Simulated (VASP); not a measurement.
# TePd3 (Cmmm) in VASP: a series of runs

The runs below take TePd3 through single point, with PBEsol, LDA.

Everything below comes from runs of VASP 6.6.1. Logs are shortened: lines on timing, memory, paths and dates and some standing lists are left out, and cuts for length are marked.

### 1 The cell of the first run

Symmetry: Cmmm, No. 65, orthorhombic system. Conventional cell: a = 4.961 Å, b = 4.985 Å, c = 5.695 Å, α = 90.00°, β = 90.00°, γ = 90.00°. Within 3.8 Å of Te (site symmetry mmm) lie 10 Pd at 2.85 to 2.88 Å and 4 Te at 3.52 Å. Pd (site symmetry mm2) has 10 Pd at 2.83 to 3.52 Å and 4 Te at 2.87 to 2.88 Å within 3.7 Å. Within 3.8 Å of Pd (site symmetry mmm) lie 2 Te at 2.85 Å and 12 Pd at 2.85 to 3.52 Å.

### 2 Single point, PBEsol

Input file INCAR:

```
PREC = Accurate ; ENCUT = 520
EDIFF = 1E-7 ; ISMEAR = -1
SIGMA = 0.05 ; LREAL = False
LASPH = True ; NELM = 60
ALGO = Fast ; ISIF = 2
LWAVE = False ; LCHARG = False
GGA = PS ; NBANDS = 26
```

Input file KPOINTS:

```
Automatic mesh
0
Gamma
  8 8 5
```

Input file POSCAR:

```
TePd3
1.0
    2.4802630000     -2.4924255387      0.0000000000
    2.4802630000      2.4924255387      0.0000000000
    0.0000000000      0.0000000000      5.6953335863
Te Pd
1 3
Direct
    0.0000000000      0.0000000000      0.0000000000
    0.5000000000      0.5000000000      0.2519100000
    0.0000000000      0.0000000000      0.5000000000
    0.5000000000      0.5000000000      0.7480900000
```

Potentials or basis: VASP PAW PBE potentials, release 64 (Te, Pd).

Command:

```sh
cat potpaw_PBE.64/Te/POTCAR potpaw_PBE.64/Pd/POTCAR > POTCAR
mpirun -np 1 vasp_std > vasp.out
```

OUTCAR:

```text
PREC = Accurate
   ENCUT = 520
   EDIFF = 1E-7
   ISMEAR = -1
   LREAL = False
   LASPH = True
   NELM = 60
   ISIF = 2
   GGA = PS

 ion  position               nearest neighbor table
   1  0.000  0.000  0.000-   3 2.85   3 2.85   4 2.87   2 2.87   2 2.87   4 2.87   2 2.88   4 2.88
                             2 2.88   4 2.88
   2  0.500  0.500  0.252-   4 2.83   3 2.85   3 2.85   3 2.87   3 2.87   1 2.87   1 2.87   4 2.87
                             1 2.88   1 2.88
   3  0.000  0.000  0.500-   1 2.85   1 2.85   4 2.85   2 2.85   2 2.85   4 2.85   2 2.87   4 2.87
                             2 2.87   4 2.87
   4  0.500  0.500  0.748-   2 2.83   3 2.85   3 2.85   3 2.87   3 2.87   1 2.87   1 2.87   2 2.87
                             1 2.88   1 2.88

  LATTYP: Found a base centered orthorhombic cell.
 ALAT       =     4.9605260000
 B/A-ratio  =     1.0049037294
 C/A-ratio  =     1.1481309817

  Lattice vectors:

 A1 = (   2.4802630000,  -2.4924255387,   0.0000000000)
 A2 = (   2.4802630000,   2.4924255387,   0.0000000000)
 A3 = (   0.0000000000,   0.0000000000,   5.6953335863)

Analysis of symmetry for initial positions (statically):
=====================================================================
 Subroutine PRICEL returns:
 Original cell was already a primitive cell.

 Routine SETGRP: Setting up the symmetry group for a
 base centered orthorhombic supercell.

 Subroutine GETGRP returns: Found  8 space group operations
 (whereof  8 operations were pure point group operations)
 out of a pool of  8 trial point group operations.

The static configuration has the point symmetry D_2h.

Analysis of symmetry for dynamics (positions and initial velocities):
=====================================================================
 Subroutine PRICEL returns:
 Original cell was already a primitive cell.

 Routine SETGRP: Setting up the symmetry group for a
 base centered orthorhombic supercell.

 Subroutine GETGRP returns: Found  8 space group operations
 (whereof  8 operations were pure point group operations)
 out of a pool of  8 trial point group operations.

The dynamic configuration has the point symmetry D_2h.

 Subroutine INISYM returns: Found  8 space group operations
 (whereof  8 operations are pure point group operations),
 and found     1 'primitive' translations

----------------------------------------------------------------------------------------

                                     Primitive cell

  volume of cell :      70.4156

  direct lattice vectors                    reciprocal lattice vectors
     2.480263000 -2.492425539  0.000000000     0.201591525 -0.200607798  0.000000000
     2.480263000  2.492425539  0.000000000     0.201591525  0.200607798  0.000000000
     0.000000000  0.000000000  5.695333586     0.000000000  0.000000000  0.175582340

  length of vectors
     3.516232304  3.516232304  5.695333586     0.284398719  0.284398719  0.175582340

  position of ions in fractional coordinates (direct lattice)
     0.000000000  0.000000000  0.000000000
     0.500000000  0.500000000  0.251910000
     0.000000000  0.000000000  0.500000000
     0.500000000  0.500000000  0.748090000

  ion indices of the primitive-cell ions
   primitive index   ion index
                 1           1
                 2           2
                 3           3
                 4           4

----------------------------------------------------------------------------------------

 KPOINTS: Automatic mesh

Automatic generation of k-mesh.
 Grid dimensions read from file:
 generate k-points for:    8    8    5

 Generating k-lattice:

  Cartesian coordinates                     Fractional coordinates (reciprocal lattice)
     0.025198941 -0.025075975  0.000000000     0.125000000  0.000000000  0.000000000
     0.025198941  0.025075975  0.000000000     0.000000000  0.125000000  0.000000000
     0.000000000  0.000000000  0.035116468     0.000000000  0.000000000  0.200000000

  Length of vectors
     0.035549840  0.035549840  0.035116468

  Shift w.r.t. Gamma in fractional coordinates (k-lattice)
     0.000000000  0.000000000  0.000000000

 Subroutine IBZKPT returns following result:
 ===========================================

 Found     63 irreducible k-points:

 Following reciprocal coordinates:
            Coordinates               Weight
  0.000000  0.000000  0.000000      1.000000
  0.125000  0.000000  0.000000      4.000000
  0.250000  0.000000  0.000000      4.000000
  0.375000  0.000000  0.000000      4.000000
  0.500000  0.000000  0.000000      2.000000
  0.125000  0.125000  0.000000      2.000000
[... 16 lines left out ...]
  0.125000  0.000000  0.200000      8.000000
  0.250000  0.000000  0.200000      8.000000
 [... further k-points ...]
   k-points           NKPTS =     63   k-points in BZ     NKDIM =     63   number of bands    NBANDS=     26
   number of dos      NEDOS =    301   number of ions     NIONS =      4
   total plane-waves  NPLWV =  32928
   dimension x,y,z NGX =    28 NGY =   28 NGZ =   42
   dimension x,y,z NGXF=    56 NGYF=   56 NGZF=   84
   ions per type =               1   3
   NGX,Y,Z   is equivalent  to a cutoff of  13.24, 13.24, 12.26 a.u.
   NGXF,Y,Z  is equivalent  to a cutoff of  26.48, 26.48, 24.52 a.u.
 SYSTEM =  unknown system
   PREC   = accura    normal or accurate (medium, high low for compatibility)
   ISTART =      0    job   : 0-new  1-cont  2-samecut
   ICHARG =      2    charge: 1-file 2-atom 10-const
   ISPIN  =      1    spin polarized calculation?
   LNONCOLLINEAR =      F non collinear calculations
   LSORBIT =      F    spin-orbit coupling
   LASPH  =      T    aspherical Exc in radial PAW
   ENCUT  =  520.0 eV  38.22 Ry    6.18 a.u.   6.54  6.54 10.59*2*pi/ulx,y,z
   NELM   =     60;   NELMIN=  2; NELMDL= -5     # of ELM steps
   EDIFF  = 0.1E-06   stopping-criterion for ELM
   LREAL  =      F    real-space projection
   EDIFFG = 0.1E-05   stopping-criterion for IOM
   NSW    =      0    number of steps for IOM
   IBRION =     -1    ionic relax: 0-MD 1-quasi-New 2-CG
   NFREE  =      0    steps in history (QN), initial steepest desc. (CG)
   ISIF   =      2    stress and relaxation
   ISYM   =      2    0-nonsym 1-usesym 2-fastsym
   POTIM  = 0.5000    time-step for ionic-motion
   TEBEG  =    0.0;   TEEND  =   0.0 temperature during run
   PSTRESS=    0.0 pullay stress
   NELECT =      36.0000    total number of electrons
   NUPDOWN=      -1.0000    fix difference up-down
   EMIN   =  10.00;   EMAX   =-10.00  energy-range for DOS
   EFERMI =   0.00;   METHOD = LEGACY
   ISMEAR =    -1;   SIGMA  =   0.05  broadening in eV -4-tet -1-fermi 0-gaus
   EFERMI_NEDOS =   21; number of points for ismear=-14 and -15
   IALGO  =     68    algorithm
   IMIX   =      4    mixing-type and parameters
     AMIX     =   0.40;   BMIX     =  1.00
     AMIX_MAG =   1.60;   BMIX_MAG =  1.00
  volume/ion in A,a.u.               =      17.60       118.80
  Fermi-wavevector in a.u.,A,eV,Ry     =   1.309039  2.473725 23.314719  1.713583
  Thomas-Fermi vector in A             =   2.439665
   LORBIT       =      0    0 simple, 1 ext, 2 COOP (PROOUT), +10 PAW based schemes
   GGA     = PS    functional components
   LHFCALC =     F    Hartree Fock is set to
   AEXX    =    0.0000 exact exchange contribution
   IVDW    =     0    specifies the selected vdW correction
   LEPSILON=     F    determine dielectric tensor
   LRPA    =     F    only Hartree local field effects (RPA)
 non-spin polarized calculation
 RMM-DIIS sequential band-by-band and
  energy-cutoff  :      520.00
  volume of cell :       70.42
 maximum number of plane-waves:      1929
 NGX is ok and might be reduce to    28
   NGX = 13   NGY = 13   NGZ = 21

 number of electron      35.9999996 magnetization

 Free energy of the ion-electron system (eV)
  ---------------------------------------------------
  ext. energy  EPLUGINS =         0.00000000
  ---------------------------------------------------
  free energy    TOTEN  =       -22.05288746 eV

  energy without entropy =      -22.03436180  energy(sigma->0) =      -22.04362463

 E-fermi :   9.5490     XC(G=0): -12.3368

 val. band max:        9.5265099653   @ k =   0.5000   0.3750   0.4000
 cond. band min:       9.5687679258   @ k =  -0.3750   0.1250   0.0000
 fundamental gap:      0.0422579606
 Fermi energy:         9.5490119719

 k-point     1 :       0.0000    0.0000    0.0000
  band No.  band energies     occupation
      1      -4.0147      2.00000
      2       3.5255      2.00000
      3       4.9531      2.00000
      4       5.2842      2.00000
      5       5.7420      2.00000
      6       5.7426      2.00000
[... 18 lines left out ...]
     25      19.2575      0.00000
     26      19.3874      0.00000

 k-point     2 :       0.1250    0.0000    0.0000
  band No.  band energies     occupation
      1      -3.8802      2.00000
      2       3.6872      2.00000
      3       4.6445      2.00000
      4       5.3041      2.00000
      5       5.5710      2.00000
      6       5.6498      2.00000
[... 18 lines left out ...]
     25      18.4771      0.00000
     26      18.9422      0.00000

 k-point     3 :       0.2500    0.0000    0.0000
  band No.  band energies     occupation
      1      -3.5150      2.00000
      2       3.8273      2.00000
      3       4.1385      2.00000
      4       5.4117      2.00000
      5       5.5362      2.00000
      6       5.5918      2.00000
[... 18 lines left out ...]
     25      18.3706      0.00000
     26      18.7125      0.00000

 k-point     4 :       0.3750    0.0000    0.0000
  band No.  band energies     occupation
      1      -3.0656      2.00000
      2       2.8987      2.00000
      3       4.7783      2.00000
      4       5.3144      2.00000
      5       5.5863      2.00000
      6       5.7345      2.00000
[... 18 lines left out ...]
     25      18.4675      0.00000
     26      18.8583      0.00000

 k-point     5 :       0.5000    0.0000    0.0000
  band No.  band energies     occupation
      1      -2.8403      2.00000
      2       2.4689      2.00000
      3       5.2313      2.00000
      4       5.3802      2.00000
      5       5.5629      2.00000
      6       5.8220      2.00000
[... 18 lines left out ...]
     25      18.3292      0.00000
     26      18.4294      0.00000

 k-point     6 :       0.1250    0.1250    0.0000
  band No.  band energies     occupation
      1      -3.7476      2.00000
      2       3.8468      2.00000
      3       4.6364      2.00000
      4       5.0812      2.00000
      5       5.5855      2.00000
      6       5.6953      2.00000
[... 427 lines left out ...]
 k-point    21 :       0.5000    0.5000    0.0000
  band No.  band energies     occupation
      1      -1.9644      2.00000
      2       3.4220      2.00000
      3       3.4243      2.00000
      4       4.5775      2.00000
      5       5.0883      2.00000
      6       6.5687      2.00000
[... 18 lines left out ...]
     25      15.0048      0.00000
     26      15.8249      0.00000

 k-point    22 :       0.0000    0.0000    0.2000
  band No.  band energies     occupation
      1      -3.9671      2.00000
      2       3.0049      2.00000
      3       5.1202      2.00000
      4       5.3467      2.00000
      5       5.8315      2.00000
      6       5.8781      2.00000
[... 18 lines left out ...]
     25      17.5094      0.00000
     26      19.6733      0.00000

 k-point    23 :       0.1250    0.0000    0.2000
  band No.  band energies     occupation
      1      -3.8338      2.00000
      2       3.1805      2.00000
      3       4.8371      2.00000
      4       5.3690      2.00000
      5       5.7351      2.00000
      6       5.7558      2.00000
[... 18 lines left out ...]
     25      17.7037      0.00000
     26      19.1790      0.00000

 k-point    24 :       0.2500    0.0000    0.2000
  band No.  band energies     occupation
      1      -3.4716      2.00000
      2       3.6575      2.00000
      3       3.9635      2.00000
      4       5.4587      2.00000
      5       5.5984      2.00000
      6       5.7370      2.00000
[... 18 lines left out ...]
     25      18.1386      0.00000
     26      18.8598      0.00000

 [... further k-points ...]
[... 5 lines left out ...]
  --------------------------------------------------------------------------------------
  -------------------------------------------------------------------------------------
  Total       -3.2556571     -3.4472909     -4.2767832      0.0000000      0.0000000      0.0000000
  in kB      -74.0764471    -78.4367193    -97.3102804      0.0000000      0.0000000      0.0000000
  external PRESSURE =     -83.2744823 kB  Pullay stress =       0.0000000 kB

 VOLUME and BASIS-vectors are now :
 -----------------------------------------------------------------------------
  energy-cutoff  :      520.00
  volume of cell :       70.42
      direct lattice vectors                 reciprocal lattice vectors
     2.480263000 -2.492425539  0.000000000     0.201591525 -0.200607798  0.000000000
     2.480263000  2.492425539  0.000000000     0.201591525  0.200607798  0.000000000
     0.000000000  0.000000000  5.695333586     0.000000000  0.000000000  0.175582340

 POSITION                                       TOTAL-FORCE (eV/Angst)
 -----------------------------------------------------------------------------------
      0.00000      0.00000      0.00000        -0.000000     -0.000000      0.000000
      2.48026      0.00000      1.43471         0.000000      0.000000      0.057841
      0.00000      0.00000      2.84767        -0.000000      0.000000      0.000000
      2.48026      0.00000      4.26062         0.000000      0.000000     -0.057841
 -----------------------------------------------------------------------------------
    total drift:                                0.000000      0.000000      0.000000

  FREE ENERGIE OF THE ION-ELECTRON SYSTEM (eV)
  ---------------------------------------------------
  free  energy   TOTEN  =       -22.0528874570 eV

  energy  without entropy=      -22.0343617988  energy(sigma->0) =      -22.04362463
```

Wall time 4.4 min (1 thread of Intel Xeon 8259CL, shared host); peak memory 0.25 GiB.

Results:

```yaml
Free_energy: -22.0529 eV
Pressure: -8.3 GPa
Largest_force: 0.058 eV/Å
Band_gap_on_the_k_mesh: zero (bands 18 and 19 overlap by 1.93 eV)
```

Forces in eV/Å, atoms in the order of the input:
```
Te   0.000  0.000  0.000
Pd   0.000  0.000  0.058
Pd   0.000  0.000  0.000
Pd   0.000  0.000 -0.058
```

Caveat: the cell stands under tension; the PAW data sets were made with another functional, which shifts forces and pressure a little; spin-orbit coupling is left out, which moves the levels of the heavy elements.

### 3 Single point, LDA

Input file INCAR:

```
ALGO = Fast ; EDIFF = 1E-6
ENCUT = 520 ; GGA = CA
ISIF = 2 ; ISMEAR = -1
LASPH = T ; LCHARG = F
LREAL = F ; LWAVE = F
NBANDS = 26 ; NELM = 80
PREC = Accurate ; SIGMA = 0.05
```

Input file KPOINTS:

```
k-points
0
Gamma
  8 8 5
```

POSCAR is that of step 2.

Potentials or basis: VASP PAW LDA potentials, release 64 (Te, Pd).

Command:

```sh
cat potpaw_LDA.64/Te/POTCAR potpaw_LDA.64/Pd/POTCAR > POTCAR
mpirun -np 1 vasp_std > vasp.out
```

OUTCAR:

```text
EDIFF = 1E-6
   ENCUT = 520
   GGA = CA
   ISIF = 2
   ISMEAR = -1
   LASPH = T
   LREAL = F
   NELM = 80
   PREC = Accurate

 ion  position               nearest neighbor table
   1  0.000  0.000  0.000-   3 2.85   3 2.85   4 2.87   2 2.87   2 2.87   4 2.87   2 2.88   4 2.88
                             2 2.88   4 2.88
   2  0.500  0.500  0.252-   4 2.83   3 2.85   3 2.85   3 2.87   3 2.87   1 2.87   1 2.87   4 2.87
                             1 2.88   1 2.88
   3  0.000  0.000  0.500-   1 2.85   1 2.85   4 2.85   2 2.85   2 2.85   4 2.85   2 2.87   4 2.87
                             2 2.87   4 2.87
   4  0.500  0.500  0.748-   2 2.83   3 2.85   3 2.85   3 2.87   3 2.87   1 2.87   1 2.87   2 2.87
                             1 2.88   1 2.88

  LATTYP: Found a base centered orthorhombic cell.
 ALAT       =     4.9605260000
 B/A-ratio  =     1.0049037294
 C/A-ratio  =     1.1481309817

  Lattice vectors:

 A1 = (   2.4802630000,  -2.4924255387,   0.0000000000)
 A2 = (   2.4802630000,   2.4924255387,   0.0000000000)
[... 173 lines left out ...]
 Free energy of the ion-electron system (eV)
  ---------------------------------------------------
  ext. energy  EPLUGINS =         0.00000000
  ---------------------------------------------------
  free energy    TOTEN  =       -23.77971391 eV

  energy without entropy =      -23.76095934  energy(sigma->0) =      -23.77033663

 E-fermi :   9.5291     XC(G=0): -12.4478

 val. band max:        9.5168116914   @ k =   0.5000   0.3750   0.4000
 cond. band min:       9.5451856257   @ k =  -0.3750   0.1250   0.0000
 fundamental gap:      0.0283739343
 Fermi energy:         9.5290637973

 k-point     1 :       0.0000    0.0000    0.0000
  band No.  band energies     occupation
      1      -4.0334      2.00000
      2       3.5260      2.00000
      3       4.9236      2.00000
      4       5.2718      2.00000
      5       5.7163      2.00000
      6       5.7208      2.00000
[... 685 lines left out ...]
     25      18.0797      0.00000
     26      18.8031      0.00000

 [... further k-points ...]
[... 5 lines left out ...]
  --------------------------------------------------------------------------------------
  -------------------------------------------------------------------------------------
  Total       -4.7135706     -4.8812329     -6.0638366      0.0000000      0.0000000      0.0000000
  in kB     -107.2485704   -111.0634154   -137.9713718      0.0000000      0.0000000      0.0000000
  external PRESSURE =    -118.7611192 kB  Pullay stress =       0.0000000 kB

 VOLUME and BASIS-vectors are now :
 -----------------------------------------------------------------------------
  energy-cutoff  :      520.00
  volume of cell :       70.42
      direct lattice vectors                 reciprocal lattice vectors
     2.480263000 -2.492425539  0.000000000     0.201591525 -0.200607798  0.000000000
     2.480263000  2.492425539  0.000000000     0.201591525  0.200607798  0.000000000
     0.000000000  0.000000000  5.695333586     0.000000000  0.000000000  0.175582340

 POSITION                                       TOTAL-FORCE (eV/Angst)
 -----------------------------------------------------------------------------------
      0.00000      0.00000      0.00000         0.000000      0.000000     -0.000000
      2.48026      0.00000      1.43471         0.000000      0.000000      0.098862
      0.00000      0.00000      2.84767         0.000000      0.000000     -0.000000
      2.48026      0.00000      4.26062         0.000000      0.000000     -0.098862
 -----------------------------------------------------------------------------------
    total drift:                                0.000000      0.000000      0.000000

  FREE ENERGIE OF THE ION-ELECTRON SYSTEM (eV)
  ---------------------------------------------------
  free  energy   TOTEN  =       -23.7797139096 eV

  energy  without entropy=      -23.7609593434  energy(sigma->0) =      -23.77033663
```

stdout:

```text
POSCAR found type information on POSCAR TePd
 POSCAR found :  2 types and       4 ions
 scaLAPACK will be used
 LDA part: xc-table for (Slater(with rela. corr.)+CA(PZ))
 , standard interpolation
 POSCAR, INCAR and KPOINTS ok, starting setup
 FFT: planning ... GRIDC
 FFT: planning ... GRID_SOFT
 FFT: planning ... GRID
 WAVECAR not read
 entering main loop
```

It took 3.4 min on 1 thread of Intel Xeon 8259CL, shared host; peak memory 0.23 GiB.

What came out:

```
Free energy            : -23.7797 eV
Pressure               : -11.9 GPa
Largest force          : 0.099 eV/Å
Band gap on the k mesh : zero (bands 18 and 19 overlap by 1.92 eV)
```

Forces in eV/Å, atoms in the order of the input:
```
Te   0.000  0.000  0.000
Pd   0.000  0.000  0.099
Pd   0.000  0.000  0.000
Pd   0.000  0.000 -0.099
```

Caveat: the cell stands under tension; spin-orbit coupling is left out, which moves the levels of the heavy elements.

[end of part 1 of 2]

The gap in the log of VASP goes by the Fermi energy; the results here count the filled bands.